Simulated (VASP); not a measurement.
# LiCNO (R3m) in VASP: single point with PBE

Aim: the single point of LiCNO with PBE.

Everything below comes from runs of VASP 6.6.1. Logs are shortened: lines on timing, memory, paths and dates and some standing lists are left out, and cuts for length are marked.

### 1 The cell of the first run

It takes space group R3m (No. 160, trigonal). Conventional cell: a = 3.288 Å, b = 3.288 Å, c = 14.286 Å, α = 90.00°, β = 90.00°, γ = 120.00°. Around Li (site symmetry 3m) lie 3 N at 2.18 Å and 3 O at 2.28 Å. C (site symmetry 3m) has 1 N at 1.19 Å and 1 O at 1.23 Å as nearest neighbours. N (site symmetry 3m) has 1 C at 1.19 Å as nearest neighbours. Around O (site symmetry 3m) lie 1 C at 1.23 Å.

The cell comes from a database or a generator and needn't be the stable form of this composition.

### 2 Single point, PBE (the relaxed cell repeated 4 times, on the trajectory's mesh)

Input file INCAR:

```
SYSTEM = LiCNO
PREC = Accurate
ENCUT = 520
EDIFF = 1E-6
ISMEAR = 0
SIGMA = 0.1
LREAL = Auto
LASPH = .True.
NELM = 100
ALGO = Fast
ISIF = 2
LWAVE = .False.
LCHARG = .True.
GGA = PE
LELF = .True.
LVHAR = .True.
ISYM = 0
NBANDS = 50
```

Input file KPOINTS:

```
Automatic mesh
0
Gamma
  2 2 2
  0.5 0.5 0.5
```

Input file POSCAR:

```
LiCNO
1.0
    0.0000000000      3.7966280744      4.7620539288
   -3.2879763612     -1.8983140372      4.7620539288
    3.2879763612     -1.8983140372      4.7620539288
Li C N O
4 4 4 4
Direct
    0.0052590000      0.0052590000      0.0052590000
    0.0052590000      0.5052590000      0.5052590000
    0.5052590000      0.5052590000      0.0052590000
    0.5052590000      0.0052590000      0.5052590000
    0.4974620000      0.4974620000      0.4974620000
    0.4974620000      0.9974620000      0.9974620000
    0.9974620000      0.9974620000      0.4974620000
    0.9974620000      0.4974620000      0.9974620000
    0.4139600000      0.4139600000      0.4139600000
    0.4139600000      0.9139600000      0.9139600000
    0.9139600000      0.9139600000      0.4139600000
    0.9139600000      0.4139600000      0.9139600000
    0.5833190000      0.5833190000      0.5833190000
    0.5833190000      0.0833190000      0.0833190000
    0.0833190000      0.0833190000      0.5833190000
    0.0833190000      0.5833190000      0.0833190000
```

Potentials or basis: VASP PAW PBE potentials, release 64 (Li_sv, C, N, O).

Launch:

```
$ cat potpaw_PBE.64/Li_sv/POTCAR potpaw_PBE.64/C/POTCAR potpaw_PBE.64/N/POTCAR potpaw_PBE.64/O/POTCAR > POTCAR
$ mpirun -np 1 vasp_std > vasp.out
```

OUTCAR:

```text
SYSTEM = LiCNO
   PREC = Accurate
   ENCUT = 520
   EDIFF = 1E-6
   ISMEAR = 0
   LREAL = Auto
   LASPH = .True.
   NELM = 100
   ISIF = 2
   GGA = PE
   ISYM = 0

 ion  position               nearest neighbor table
   1  0.005  0.005  0.005-  10 2.18  11 2.18  12 2.18  14 2.28  15 2.28  16 2.28
   2  0.005  0.505  0.505-   9 2.18  11 2.18  12 2.18  13 2.28  15 2.28  16 2.28
   3  0.505  0.505  0.005-  12 2.18  10 2.18   9 2.18  16 2.28  14 2.28  13 2.28
   4  0.505  0.005  0.505-  11 2.18  10 2.18   9 2.18  15 2.28  14 2.28  13 2.28
   5  0.497  0.497  0.497-   9 1.19  13 1.23
   6  0.497  0.997  0.997-  10 1.19  14 1.23
   7  0.997  0.997  0.497-  11 1.19  15 1.23
   8  0.997  0.497  0.997-  12 1.19  16 1.23
   9  0.414  0.414  0.414-   5 1.19   2 2.18   4 2.18   3 2.18
  10  0.414  0.914  0.914-   6 1.19   1 2.18   4 2.18   3 2.18
  11  0.914  0.914  0.414-   7 1.19   4 2.18   1 2.18   2 2.18
  12  0.914  0.414  0.914-   8 1.19   3 2.18   1 2.18   2 2.18
  13  0.583  0.583  0.583-   5 1.23   2 2.28   4 2.28   3 2.28
  14  0.583  0.083  0.083-   6 1.23   1 2.28   4 2.28   3 2.28
  15  0.083  0.083  0.583-   7 1.23   4 2.28   1 2.28   2 2.28
  16  0.083  0.583  0.083-   8 1.23   3 2.28   1 2.28   2 2.28

IMPORTANT INFORMATION: All symmetrisations will be switched off!
NOSYMM: (Re-)initialisation of all symmetry stuff for point group C_1.

----------------------------------------------------------------------------------------

                                     Primitive cell

  volume of cell :     178.3373

  direct lattice vectors                    reciprocal lattice vectors
     0.000000000  3.796628074  4.762053929     0.000000000  0.175594410  0.069997807
    -3.287976361 -1.898314037  4.762053929    -0.152069220 -0.087797205  0.069997807
     3.287976361 -1.898314037  4.762053929     0.152069220 -0.087797205  0.069997807

  length of vectors
     6.090282617  6.090282617  6.090282617     0.189031981  0.189031981  0.189031981

  position of ions in fractional coordinates (direct lattice)
     0.005259000  0.005259000  0.005259000
     0.005259000  0.505259000  0.505259000
     0.505259000  0.505259000  0.005259000
     0.505259000  0.005259000  0.505259000
     0.497462000  0.497462000  0.497462000
     0.497462000  0.997462000  0.997462000
[... 8 lines left out ...]
     0.083319000  0.083319000  0.583319000
     0.083319000  0.583319000  0.083319000

  ion indices of the primitive-cell ions
   primitive index   ion index
                 1           1
                 2           2
                 3           3
                 4           4
                 5           5
                 6           6
[... 8 lines left out ...]
                15          15
                16          16

----------------------------------------------------------------------------------------

 KPOINTS: Automatic mesh

Automatic generation of k-mesh.
 Grid dimensions read from file:
 generate k-points for:    2    2    2

 Generating k-lattice:

  Cartesian coordinates                     Fractional coordinates (reciprocal lattice)
     0.000000000  0.087797205  0.034998904     0.500000000  0.000000000  0.000000000
    -0.076034610 -0.043898602  0.034998904     0.000000000  0.500000000  0.000000000
     0.076034610 -0.043898602  0.034998904     0.000000000  0.000000000  0.500000000

  Length of vectors
     0.094515991  0.094515991  0.094515991

  Shift w.r.t. Gamma in fractional coordinates (k-lattice)
     0.500000000  0.500000000  0.500000000

 Subroutine IBZKPT returns following result:
 ===========================================

 Found      4 irreducible k-points:

 Following reciprocal coordinates:
            Coordinates               Weight
  0.250000  0.250000  0.250000      2.000000
 -0.250000  0.250000  0.250000      2.000000
  0.250000 -0.250000  0.250000      2.000000
  0.250000  0.250000 -0.250000      2.000000
   k-points           NKPTS =      4   k-points in BZ     NKDIM =      4   number of bands    NBANDS=     50
   number of dos      NEDOS =    301   number of ions     NIONS =     16
   total plane-waves  NPLWV = 110592
   dimension x,y,z NGX =    48 NGY =   48 NGZ =   48
   dimension x,y,z NGXF=    96 NGYF=   96 NGZF=   96
   ions per type =               4   4   4   4
   NGX,Y,Z   is equivalent  to a cutoff of  13.10, 13.10, 13.10 a.u.
   NGXF,Y,Z  is equivalent  to a cutoff of  26.21, 26.21, 26.21 a.u.
 SYSTEM =  LiCNO
   PREC   = accura    normal or accurate (medium, high low for compatibility)
   ISTART =      0    job   : 0-new  1-cont  2-samecut
   ICHARG =      2    charge: 1-file 2-atom 10-const
   ISPIN  =      1    spin polarized calculation?
   LNONCOLLINEAR =      F non collinear calculations
   LSORBIT =      F    spin-orbit coupling
   LASPH  =      T    aspherical Exc in radial PAW
   ENCUT  =  520.0 eV  38.22 Ry    6.18 a.u.  11.32 11.32 11.32*2*pi/ulx,y,z
   NELM   =    100;   NELMIN=  2; NELMDL= -5     # of ELM steps
   EDIFF  = 0.1E-05   stopping-criterion for ELM
   LREAL  =      T    real-space projection
   EDIFFG = 0.1E-04   stopping-criterion for IOM
   NSW    =      0    number of steps for IOM
   IBRION =     -1    ionic relax: 0-MD 1-quasi-New 2-CG
   NFREE  =      0    steps in history (QN), initial steepest desc. (CG)
   ISIF   =      2    stress and relaxation
   ISYM   =      0    0-nonsym 1-usesym 2-fastsym
   POTIM  = 0.5000    time-step for ionic-motion
   TEBEG  =    0.0;   TEEND  =   0.0 temperature during run
   PSTRESS=    0.0 pullay stress
   NELECT =      72.0000    total number of electrons
   NUPDOWN=      -1.0000    fix difference up-down
   EMIN   =  10.00;   EMAX   =-10.00  energy-range for DOS
   EFERMI =   0.00;   METHOD = LEGACY
   ISMEAR =     0;   SIGMA  =   0.10  broadening in eV -4-tet -1-fermi 0-gaus
   EFERMI_NEDOS =   21; number of points for ismear=-14 and -15
   IALGO  =     68    algorithm
   IMIX   =      4    mixing-type and parameters
     AMIX     =   0.40;   BMIX     =  1.00
     AMIX_MAG =   1.60;   BMIX_MAG =  1.00
  volume/ion in A,a.u.               =      11.15        75.22
  Fermi-wavevector in a.u.,A,eV,Ry     =   1.209962  2.286496 19.919023  1.464007
  Thomas-Fermi vector in A             =   2.345523
   LORBIT       =      0    0 simple, 1 ext, 2 COOP (PROOUT), +10 PAW based schemes
   GGA     = PE    functional components
   LHFCALC =     F    Hartree Fock is set to
   AEXX    =    0.0000 exact exchange contribution
   IVDW    =     0    specifies the selected vdW correction
   LEPSILON=     F    determine dielectric tensor
   LRPA    =     F    only Hartree local field effects (RPA)
 non-spin polarized calculation
 RMM-DIIS sequential band-by-band and
 Gauss-broadening in eV      SIGMA  =   0.10
  energy-cutoff  :      520.00
  volume of cell :      178.34
 maximum number of plane-waves:      4805
 NGX is ok and might be reduce to    48
   NGX = 23   NGY = 23   NGZ = 23

 number of electron      72.0000029 magnetization

 Free energy of the ion-electron system (eV)
  ---------------------------------------------------
  ext. energy  EPLUGINS =         0.00000000
  ---------------------------------------------------
  free energy    TOTEN  =      -113.45083369 eV

  energy without entropy =     -113.45083369  energy(sigma->0) =     -113.45083369

 E-fermi :   0.5728     XC(G=0):  -8.9545

 val. band max:       -0.0253943456   @ k =   0.2500   0.2500   0.2500
 cond. band min:       5.0385122853   @ k =   0.2500   0.2500   0.2500
 fundamental gap:      5.0639066309
 Fermi energy:         0.5727763605

 k-point     1 :       0.2500    0.2500    0.2500
  band No.  band energies     occupation
      1     -43.2410      2.00000
      2     -43.2347      2.00000
      3     -43.2347      2.00000
      4     -43.2346      2.00000
      5     -20.9654      2.00000
      6     -20.7729      2.00000
[... 40 lines left out ...]
     47       8.4465      0.00000
     48       8.4471      0.00000

 k-point     2 :      -0.2500    0.2500    0.2500
  band No.  band energies     occupation
      1     -43.2379      2.00000
      2     -43.2379      2.00000
      3     -43.2347      2.00000
      4     -43.2347      2.00000
      5     -20.8760      2.00000
      6     -20.8648      2.00000
[... 40 lines left out ...]
     47       9.1597      0.00000
     48       9.1597      0.00000

 k-point     3 :       0.2500   -0.2500    0.2500
  band No.  band energies     occupation
      1     -43.2379      2.00000
      2     -43.2378      2.00000
      3     -43.2347      2.00000
      4     -43.2347      2.00000
      5     -20.8760      2.00000
      6     -20.8648      2.00000
[... 40 lines left out ...]
     47       9.1597      0.00000
     48       9.1597      0.00000

 k-point     4 :       0.2500    0.2500   -0.2500
  band No.  band energies     occupation
      1     -43.2379      2.00000
      2     -43.2378      2.00000
      3     -43.2347      2.00000
      4     -43.2347      2.00000
      5     -20.8760      2.00000
      6     -20.8648      2.00000
[... 40 lines left out ...]
     47       9.1597      0.00000
     48       9.1597      0.00000
 [bands above 48 left out]

------------------------ aborting loop because EDIFF is reached ----------------------------------------

  FORCE on cell =-STRESS in cart. coord.  units (eV):
  Direction    XX          YY          ZZ          XY          YZ          ZX
  --------------------------------------------------------------------------------------
  -------------------------------------------------------------------------------------
  Total        0.1896205      0.1896077      1.0545488     -0.0000766      0.0001035      0.0000507
  in kB        1.7035449      1.7034301      9.4740344     -0.0006884      0.0009302      0.0004556
  external PRESSURE =       4.2936698 kB  Pullay stress =       0.0000000 kB

 VOLUME and BASIS-vectors are now :
 -----------------------------------------------------------------------------
  energy-cutoff  :      520.00
  volume of cell :      178.34
      direct lattice vectors                 reciprocal lattice vectors
     0.000000000  3.796628074  4.762053929     0.000000000  0.175594410  0.069997807
    -3.287976361 -1.898314037  4.762053929    -0.152069220 -0.087797205  0.069997807
     3.287976361 -1.898314037  4.762053929     0.152069220 -0.087797205  0.069997807

 POSITION                                       TOTAL-FORCE (eV/Angst)
 -----------------------------------------------------------------------------------
      0.00000      0.00000      0.07513         0.000008     -0.000039      0.064831
      0.00000     -1.89831      4.83718        -0.000001      0.000016      0.064830
     -1.64399      0.94916      4.83718         0.000001     -0.000030      0.064802
      1.64399      0.94916      4.83718        -0.000028     -0.000002      0.064826
      0.00000      0.00000      7.10682         0.000022     -0.000007     -0.032979
      0.00000     -1.89831     11.86888         0.000004     -0.000013     -0.032957
[... 8 lines left out ...]
      1.64399     -0.94916      3.57134        -0.000008      0.000011      0.024705
     -1.64399     -0.94916      3.57134        -0.000018      0.000024      0.024653
 -----------------------------------------------------------------------------------
    total drift:                               -0.000043     -0.000023      0.042140

  FREE ENERGIE OF THE ION-ELECTRON SYSTEM (eV)
  ---------------------------------------------------
  free  energy   TOTEN  =      -113.4508336921 eV

  energy  without entropy=     -113.4508336921  energy(sigma->0) =     -113.45083369
```

It took 2 min on 1 thread of Intel Xeon Platinum 8259CL at 2.50GHz (Skylake/Cascade Lake), shared host; peak memory 0.32 GiB.

What came out:

```
Free energy            : -113.4508 eV
Largest force          : 0.065 eV/Å
Band gap on the k mesh : 5.06 eV
```

Forces on the atoms (eV/Å):
```
Li   0.000  0.000  0.065
Li   0.000  0.000  0.065
Li   0.000  0.000  0.065
Li   0.000  0.000  0.065
C    0.000  0.000 -0.033
C    0.000  0.000 -0.033
C    0.000  0.000 -0.033
C    0.000  0.000 -0.033
N    0.000  0.000 -0.057
N    0.000  0.000 -0.057
N    0.000  0.000 -0.057
N    0.000  0.000 -0.057
O    0.000  0.000  0.025
O    0.000  0.000  0.025
O    0.000  0.000  0.025
O    0.000  0.000  0.025
```

Levels at points of the mesh, in eV from the valence-band top:
```csv
k point,band 34,band 35,band 36,band 37,band 38,band 39
"(0.25, 0.25, 0.25)",-0.40,0.00,0.00,5.06,5.85,5.85
```

Caveat: the k mesh is coarse (spacing up to 0.59 Å⁻¹), so the values aren't converged; the cutoff is under 1.25 times the usual one of these potentials, so pressure, stress and relaxed cells hold a basis-set (Pulay) error; the standard files for N, O and F lose accuracy on very short bonds. A k mesh can miss the band edges.
